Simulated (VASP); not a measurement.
# SnAu5 (R32) in VASP: a series of runs, part 2 of 3

VASP 6.6.1.

## (4) Relaxation of cell and atoms, PBEsol

Input file INCAR:

```
SYSTEM = SnAu5
PREC     = Accurate       ! precision mode
ENCUT    = 600            ! plane-wave cutoff, eV
EDIFF    = 1E-6           ! SCF threshold, eV
ISMEAR   = 1              ! smearing method
SIGMA    = 0.1            ! smearing width, eV
LREAL    = .False.        ! projectors in reciprocal space
LASPH    = .True.         ! aspherical terms in the spheres
NELM     = 80             ! most SCF steps
ALGO     = Normal         ! electronic algorithm
ISIF     = 3              ! what is computed and relaxed
LWAVE    = .False.        ! write WAVECAR
LCHARG   = .False.        ! write CHGCAR
GGA      = PS             ! functional
IBRION   = 2              ! ionic algorithm
NSW      = 90             ! ionic steps
EDIFFG   = -0.01          ! ionic threshold
KPAR     = 2
```

Input file KPOINTS:

```
regular mesh
0
Gamma
  9 9 9
  0 0 0
```

Input file POSCAR:

```
SnAu5
1.0
    2.5460000000      1.4699337854      4.7776666667
   -2.5460000000      1.4699337854      4.7776666667
    0.0000000000     -2.9398675707      4.7776666667
Sn Au
1 5
Direct
    0.0000000000      0.0000000000      0.0000000000
    0.6693000000      0.6693000000      0.6693000000
    0.3307000000      0.3307000000      0.3307000000
    0.5000000000      0.1736500000      0.8263500000
    0.8263500000      0.5000000000      0.1736500000
    0.1736500000      0.8263500000      0.5000000000
```

Potentials or basis: VASP PAW PBE potentials, release 64 (Sn_d, Au).

Command:

```bash
$ cat potpaw_PBE.64/Sn_d/POTCAR potpaw_PBE.64/Au/POTCAR > POTCAR
$ mpirun -np 2 vasp_std > vasp.out
```

OUTCAR:

```text
SYSTEM = SnAu5
   PREC = Accurate
   ENCUT = 600
   EDIFF = 1E-6
   ISMEAR = 1
   LREAL = .False.
   LASPH = .True.
   NELM = 80
   ISIF = 3
   GGA = PS
   IBRION = 2
   NSW = 90
   EDIFFG = -0.01

 ion  position               nearest neighbor table
   1  0.000  0.000  0.000-   2 2.94   2 2.94   3 2.94   3 2.94   2 2.94   3 2.94   6 2.94   6 2.94
                             5 2.94   4 2.94   4 2.94   5 2.94
   2  0.669  0.669  0.669-   5 2.91   4 2.91   6 2.91   1 2.94   1 2.94   1 2.94   3 2.94   3 2.94
                             3 2.94   5 2.94   6 2.94   4 2.94
   3  0.331  0.331  0.331-   4 2.91   5 2.91   6 2.91   1 2.94   1 2.94   1 2.94   2 2.94   2 2.94
                             2 2.94   4 2.94   6 2.94   5 2.94
   4  0.500  0.174  0.826-   6 2.88   5 2.88   3 2.91   2 2.91   1 2.94   1 2.94   3 2.94   2 2.94
                             6 2.97   5 2.97   5 2.97   6 2.97
   5  0.826  0.500  0.174-   6 2.88   4 2.88   2 2.91   3 2.91   1 2.94   1 2.94   2 2.94   3 2.94
                             6 2.97   4 2.97   4 2.97   6 2.97
   6  0.174  0.826  0.500-   5 2.88   4 2.88   3 2.91   2 2.91   1 2.94   1 2.94   3 2.94   2 2.94
                             5 2.97   4 2.97   4 2.97   5 2.97

  LATTYP: Found a trigonal (rhomboedric) cell.
 ALAT       =     5.6097165803
 COS(alpha) =     0.5880306043

  Lattice vectors:

 A1 = (   2.5460000000,   1.4699337854,   4.7776666667)
 A2 = (  -2.5460000000,   1.4699337854,   4.7776666667)
 A3 = (   0.0000000000,  -2.9398675707,   4.7776666667)

[... 193 lines left out ...]
  Total       -0.2189474     -0.2189474      0.1196552      0.0000000      0.0000000      0.0000000
  in kB       -3.2698441     -3.2698441      1.7869760      0.0000000      0.0000000      0.0000000
  external PRESSURE =      -1.5842374 kB  Pullay stress =       0.0000000 kB
[... 267 lines left out ...]
--------------------------------------- Ionic step        8  -------------------------------------------

 number of electron      69.0000001 magnetization

 Free energy of the ion-electron system (eV)
  ---------------------------------------------------
  ext. energy  EPLUGINS =         0.00000000
  ---------------------------------------------------
  free energy    TOTEN  =       -24.22360537 eV

  energy without entropy =      -24.22347371  energy(sigma->0) =      -24.22356149

 E-fermi :   9.6817     XC(G=0): -12.6200

 val. band max:        9.6703578514   @ k =   0.3333  -0.0000   0.0000
 cond. band min:       9.6923386183   @ k =  -0.2222   0.1111   0.1111
 fundamental gap:      0.0219807669
 Fermi energy:         9.6817260069

 k-point     1 :       0.0000    0.0000    0.0000
  band No.  band energies     occupation
      1     -11.8998      2.00000
      2     -11.8893      2.00000
      3     -11.8893      2.00000
      4     -11.8848      2.00000
      5     -11.8848      2.00000
      6      -1.3124      2.00000
[... 1045 lines left out ...]
     40      15.7712      0.00000
     41      16.0753      0.00000

 [... further k-points ...]

------------------------ aborting loop because EDIFF is reached ----------------------------------------

  FORCE on cell =-STRESS in cart. coord.  units (eV):
  Direction    XX          YY          ZZ          XY          YZ          ZX
  --------------------------------------------------------------------------------------
  -------------------------------------------------------------------------------------
  Total        0.0206900      0.0206900      0.0113032      0.0000000      0.0000000     -0.0000000
  in kB        0.3094487      0.3094487      0.1690561      0.0000000      0.0000000     -0.0000000
  external PRESSURE =       0.2626511 kB  Pullay stress =       0.0000000 kB
[... 21 lines left out ...]
  FREE ENERGIE OF THE ION-ELECTRON SYSTEM (eV)
  ---------------------------------------------------
  free  energy   TOTEN  =       -24.2236053723 eV

  energy  without entropy=      -24.2234737150  energy(sigma->0) =      -24.22356149

 reached required accuracy - stopping structural energy minimisation
```

OSZICAR:

```text
N       E                     dE             d eps       ncg     rms          rms(c)
DAV:   1     0.729457369746E+03    0.72946E+03   -0.35984E+04  7484   0.226E+03
DAV:   2     0.532421780139E+02   -0.67622E+03   -0.65052E+03  7348   0.601E+02
[... 51 lines left out ...]
   7 F= -.24223535E+02 E0= -.24223479E+02  d E =-.330188E-04
       N       E                     dE             d eps       ncg     rms          rms(c)
DAV:   1    -0.242236547085E+02   -0.11927E-03   -0.67574E-02  6972   0.109E+00    0.536E-02
DAV:   2    -0.242236371544E+02    0.17554E-04   -0.72218E-04  7793   0.174E-01    0.297E-02
DAV:   3    -0.242236094462E+02    0.27708E-04   -0.44829E-05  8426   0.452E-02    0.123E-02
DAV:   4    -0.242236052234E+02    0.42228E-05   -0.10595E-05  8397   0.208E-02    0.434E-03
DAV:   5    -0.242236053723E+02   -0.14886E-06   -0.77721E-07  3825   0.588E-03
   8 F= -.24223605E+02 E0= -.24223561E+02  d E =-.103346E-03
```

Run time: 12 min. Hardware: 2 MPI ranks of Intel Xeon Platinum 8488C (Sapphire Rapids), shared host; peak memory 0.58 GiB.

What came out:

```
Free energy                            : -24.2236 eV
Relaxed volume                         : 17.85 Å³/atom
Relaxed cell                           : a = 5.624 Å, b = 5.624 Å, c = 5.624 Å, α = 53.66°, β = 53.66°, γ = 53.66°
Space group after relaxing (to 0.05 Å) : R32 (No. 155)
Energy gained by relaxing              : 0.5 meV/atom
Ionic steps                            : 8
Pressure after relaxing                : 0.0 GPa
Largest force after relaxing           : 0.009 eV/Å
Band gap on the k mesh                 : none (metal or under the smearing width)
```

Forces on the atoms (eV/Å):
```
Sn   0.000  0.000  0.000
Au   0.000  0.000  0.009
Au   0.000  0.000 -0.009
Au  -0.004  0.008  0.000
Au  -0.004 -0.008  0.000
Au   0.009  0.000  0.000
```

Step by step:
```csv
step,energy change (eV),largest force (eV/Å),pressure (GPa),volume (Å³)
1,0.0000,0.0971,-0.16,107.28
2,-0.0019,0.0624,0.18,107.01
3,-0.0023,0.0382,0.44,106.82
4,-0.0031,0.0146,-0.02,107.15
5,-0.0031,0.0145,-0.03,107.15
6,-0.0031,0.0150,-0.02,107.14
7,-0.0031,0.0130,0.00,107.14
8,-0.0032,0.0090,0.03,107.12
```

Final structure:
```xyz
6
Lattice="2.5383 1.4655 4.7995 -2.5383 1.4655 4.7995 0.0000 -2.9310 4.7995" Properties=species:S:1:pos:R:3 pbc="T T T"
Sn    0.0000    0.0000    0.0000
Au    0.0000    0.0000    9.6513
Au    0.0000    0.0000    4.7472
Au    0.8321   -1.4413    7.1993
Au    0.8321    1.4413    7.1993
Au   -1.6642    0.0000    7.1993
```

Levels at points of the mesh, in eV from the Fermi level:
```
           k point  band 31  band 32  band 33  band 34  band 35  band 36  band 37  band 38
(0.00, 0.00, 0.00)    -2.56    -2.25    -0.64     1.34     1.34     1.67     2.17     2.65
```

Caveat: the PAW data sets were made with another functional, which shifts forces and pressure a little.

## (5) Relaxation of cell and atoms, PBEsol

INCAR, as its differences from that of step 4:

```diff
@@ -3,3 +3,3 @@
 ENCUT    = 600            ! plane-wave cutoff, eV
-EDIFF    = 1E-6           ! SCF threshold, eV
+EDIFF    = 1E-7           ! SCF threshold, eV
 ISMEAR   = 1              ! smearing method
@@ -16,3 +16,3 @@
 NSW      = 90             ! ionic steps
-EDIFFG   = -0.01          ! ionic threshold
+EDIFFG   = -0.005         ! ionic threshold
 KPAR     = 2
```

KPOINTS is that of step 4.

Input file POSCAR:

```
SnAu5                                   
1.0
    2.5383283728      1.4655045694      4.7995040620
   -2.5383283728      1.4655045694      4.7995040620
    0.0000000000     -2.9310091387      4.7995040620
  Sn              Au            
     1     5
Direct
     0.0000000000000000    0.0000000000000000    0.0000000000000000
     0.6702976922504799    0.6702976922504799    0.6702976922504799
     0.3297023077495200    0.3297023077495200    0.3297023077495200
     0.5000000000000000    0.1721798397409978    0.8278201602590023
     0.8278201602590023    0.5000000000000000    0.1721798397409978
     0.1721798397409978    0.8278201602590023    0.5000000000000000
```

Potentials or basis: VASP PAW PBE potentials, release 64 (Sn_d, Au).

Command:

```bash
$ cat potpaw_PBE.64/Sn_d/POTCAR potpaw_PBE.64/Au/POTCAR > POTCAR
$ mpirun -np 2 vasp_std > vasp.out
```

OUTCAR:

```text
SYSTEM = SnAu5
   PREC = Accurate
   ENCUT = 600
   EDIFF = 1E-7
   ISMEAR = 1
   LREAL = .False.
   LASPH = .True.
   NELM = 80
   ISIF = 3
   GGA = PS
   IBRION = 2
   NSW = 90
   EDIFFG = -0.005

 ion  position               nearest neighbor table
   1  0.000  0.000  0.000-   2 2.93   2 2.93   3 2.93   3 2.93   2 2.93   3 2.93   5 2.94   4 2.94
                             6 2.94   6 2.94   4 2.94   5 2.94
   2  0.670  0.670  0.670-   4 2.90   5 2.90   6 2.90   1 2.93   1 2.93   1 2.93   3 2.93   3 2.93
                             3 2.93   6 2.96   5 2.96   4 2.96
   3  0.330  0.330  0.330-   5 2.90   4 2.90   6 2.90   1 2.93   1 2.93   1 2.93   2 2.93   2 2.93
                             2 2.93   6 2.96   4 2.96   5 2.96
   4  0.500  0.172  0.828-   6 2.88   5 2.88   2 2.90   3 2.90   1 2.94   1 2.94   6 2.96   5 2.96
                             5 2.96   6 2.96   3 2.96   2 2.96
   5  0.828  0.500  0.172-   6 2.88   4 2.88   3 2.90   2 2.90   1 2.94   1 2.94   6 2.96   4 2.96
                             4 2.96   6 2.96   2 2.96   3 2.96
   6  0.172  0.828  0.500-   5 2.88   4 2.88   3 2.90   2 2.90   1 2.94   1 2.94   5 2.96   4 2.96
                             4 2.96   5 2.96   3 2.96   2 2.96

  LATTYP: Found a trigonal (rhomboedric) cell.
 ALAT       =     5.6237046342
 COS(alpha) =     0.5925441115

  Lattice vectors:

 A1 = (   2.5383283728,   1.4655045694,   4.7995040620)
 A2 = (  -2.5383283728,   1.4655045694,   4.7995040620)
 A3 = (   0.0000000000,  -2.9310091387,   4.7995040620)

Analysis of symmetry for initial positions (statically):
=====================================================================
 Subroutine PRICEL returns:
 Original cell was already a primitive cell.

 Routine SETGRP: Setting up the symmetry group for a
 trigonal (rhombohedral) supercell.

 Subroutine GETGRP returns: Found  6 space group operations
 (whereof  6 operations were pure point group operations)
 out of a pool of 12 trial point group operations.

The static configuration has the point symmetry D_3 .

[... 149 lines left out ...]
   LEPSILON=     F    determine dielectric tensor
   LRPA    =     F    only Hartree local field effects (RPA)
 conjugate gradient relaxation of ions
 non-spin polarized calculation
 Methfessel and Paxton  Order N= 1 SIGMA  =   0.10
  energy-cutoff  :      600.00
  volume of cell :      107.12
 maximum number of plane-waves:      3596
 NGX is ok and might be reduce to    48
   NGX = 23   NGY = 23   NGZ = 23

--------------------------------------- Ionic step        1  -------------------------------------------

 number of electron      69.0000001 magnetization

 Free energy of the ion-electron system (eV)
  ---------------------------------------------------
  ext. energy  EPLUGINS =         0.00000000
  ---------------------------------------------------
  free energy    TOTEN  =       -24.22358412 eV

  energy without entropy =      -24.22345268  energy(sigma->0) =      -24.22354031

------------------------ aborting loop because EDIFF is reached ----------------------------------------

  FORCE on cell =-STRESS in cart. coord.  units (eV):
  Direction    XX          YY          ZZ          XY          YZ          ZX
  --------------------------------------------------------------------------------------
  -------------------------------------------------------------------------------------
  Total        0.0217986      0.0217986      0.0109328      0.0000000      0.0000000     -0.0000000
  in kB        0.3260289      0.3260289      0.1635158      0.0000000      0.0000000     -0.0000000
  external PRESSURE =       0.2718578 kB  Pullay stress =       0.0000000 kB
[... 267 lines left out ...]
--------------------------------------- Ionic step        8  -------------------------------------------

 number of electron      69.0000001 magnetization

 Free energy of the ion-electron system (eV)
  ---------------------------------------------------
  ext. energy  EPLUGINS =         0.00000000
  ---------------------------------------------------
  free energy    TOTEN  =       -24.22364161 eV

  energy without entropy =      -24.22347136  energy(sigma->0) =      -24.22358486

 E-fermi :   9.6768     XC(G=0): -12.6187

 val. band max:        9.6688701297   @ k =   0.3333  -0.0000  -0.0000
 cond. band min:       9.6847975613   @ k =  -0.2222   0.1111   0.1111
 fundamental gap:      0.0159274316
 Fermi energy:         9.6767833054

 k-point     1 :       0.0000    0.0000    0.0000
  band No.  band energies     occupation
      1     -11.9029      2.00000
      2     -11.8924      2.00000
      3     -11.8924      2.00000
      4     -11.8880      2.00000
      5     -11.8880      2.00000
      6      -1.3127      2.00000
[... 1045 lines left out ...]
     40      15.7636      0.00000
     41      16.0745      0.00000

 [... further k-points ...]

------------------------ aborting loop because EDIFF is reached ----------------------------------------

  FORCE on cell =-STRESS in cart. coord.  units (eV):
  Direction    XX          YY          ZZ          XY          YZ          ZX
  --------------------------------------------------------------------------------------
  -------------------------------------------------------------------------------------
  Total        0.0006699      0.0006699      0.0079732      0.0000000      0.0000000     -0.0000000
  in kB        0.0100171      0.0100171      0.1192228      0.0000000      0.0000000     -0.0000000
  external PRESSURE =       0.0464190 kB  Pullay stress =       0.0000000 kB
[... 21 lines left out ...]
  FREE ENERGIE OF THE ION-ELECTRON SYSTEM (eV)
  ---------------------------------------------------
  free  energy   TOTEN  =       -24.2236416083 eV

  energy  without entropy=      -24.2234713575  energy(sigma->0) =      -24.22358486

 reached required accuracy - stopping structural energy minimisation
```

CONTCAR:

```text
SnAu5
   1.00000000000000
     2.5388895890931149    1.4658285877779296    4.7984849129650033
    -2.5388895890931149    1.4658285877779296    4.7984849129650033
    -0.0000000000000000   -2.9316571754558578    4.7984849129650096
  Sn              Au
     1     5
Direct
     0.0000000000000000    0.0000000000000000    0.0000000000000000
     0.6704831649676500    0.6704831649676500    0.6704831649676500
     0.3295168350323499    0.3295168350323499    0.3295168350323499
     0.5000000000000000    0.1726443581152965    0.8273556418847036
     0.8273556418847036    0.5000000000000000    0.1726443581152965
     0.1726443581152965    0.8273556418847036    0.5000000000000000

  0.00000000E+00  0.00000000E+00  0.00000000E+00
  0.00000000E+00  0.00000000E+00  0.00000000E+00
  0.00000000E+00  0.00000000E+00  0.00000000E+00
  0.00000000E+00  0.00000000E+00  0.00000000E+00
  0.00000000E+00  0.00000000E+00  0.00000000E+00
  0.00000000E+00  0.00000000E+00  0.00000000E+00
```

It took 13 min on 2 MPI ranks of Intel Xeon Platinum 8488C (Sapphire Rapids), shared host; peak memory 0.61 GiB.

Results:

```
Free energy                            : -24.2236 eV
Relaxed volume                         : 17.86 Å³/atom
Relaxed cell                           : a = 5.623 Å, b = 5.623 Å, c = 5.623 Å, α = 53.68°, β = 53.68°, γ = 53.68°
Space group after relaxing (to 0.05 Å) : R32 (No. 155)
Energy gained by relaxing              : 0.0 meV/atom
Ionic steps                            : 8
Pressure after relaxing                : 0.0 GPa
Largest force after relaxing           : 0.005 eV/Å
Band gap on the k mesh                 : none (metal or under the smearing width)
```

Forces in eV/Å, atoms in the order of the input:
```
Sn   0.000  0.000  0.000
Au   0.000  0.000  0.005
Au   0.000  0.000 -0.005
Au   0.001 -0.003  0.000
Au   0.001  0.003  0.000
Au  -0.003  0.000  0.000
```

Final structure:
```
CELL_PARAMETERS angstrom
2.53889 1.46583 4.79848
-2.53889 1.46583 4.79848
0.00000 -2.93166 4.79848
ATOMIC_POSITIONS crystal
Sn 0.00000 0.00000 0.00000
Au 0.67048 0.67048 0.67048
Au 0.32952 0.32952 0.32952
Au 0.50000 0.17264 0.82736
Au 0.82736 0.50000 0.17264
Au 0.17264 0.82736 0.50000
```

Levels at points of the mesh, in eV from the Fermi level:
```csv
k point,band 30,band 31,band 32,band 33,band 34,band 35,band 36,band 37,band 38,band 39
"(0.00, 0.00, 0.00)",-2.55,-2.55,-2.24,-0.65,1.34,1.34,1.67,2.17,2.65,2.65
```

Caveat: the PAW data sets were made with another functional, which shifts forces and pressure a little.

(Continued in part 3 of 3.)
